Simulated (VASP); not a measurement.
The cell holds one W (bcc) (111) slab, with vacuum along c, ions free to move until forces fall under 0.03 eV/Å, no reconstruction beyond this cell, dipole correction on.

Data:

```
CELL_PARAMETERS angstrom
      4.50735     0.00000     0.00000
     -2.25368     3.90348     0.00000
      0.00000     0.00000    29.84997
ATOMIC_POSITIONS crystal
  W  0.00000 0.00000 0.27847
  W  0.66667 0.33333 0.30216
  W  0.33333 0.66667 0.32542
  W  0.00000 0.00000 0.36213
  W  0.66667 0.33333 0.39123
  W  0.33333 0.66667 0.42303
  W  0.00000 0.00000 0.45408
  W  0.66667 0.33333 0.48521
  W  0.33333 0.66667 0.51479
  W  0.00000 0.00000 0.54592
  W  0.66667 0.33333 0.57697
  W  0.33333 0.66667 0.60877
  W  0.00000 0.00000 0.63787
  W  0.66667 0.33333 0.67458
  W  0.33333 0.66667 0.69784
  W  0.00000 0.00000 0.72153
```

These are PBE GGA, VASP's PBE PAW potentials (set 64) (plane waves; VASP) values and carry that method's errors. Numerical set-up: 400 eV cut-off, 7×7×1 Γ-centred mesh, first-order Methfessel-Paxton smearing of 0.10 eV, potentials W_sv.

Slab and bulk use different k-meshes, so the surface energy is good to a few per cent at best. Unless said otherwise, spin-orbit coupling is left out, though it shifts the bands of the heavy elements here.

- surface energy = 3.48 J/m²
- work function = 4.28 eV
- band gap (on the k-mesh) = none (metal, semimetal or under 0.01 eV)

Measured: work function 4.47 eV (computed value off by -0.19 eV), as given by Richard Tran et al., Surface Science (2019), arXiv:1902.07811.

The cell is a thin slab with vacuum, built from W (bcc): (111) face.
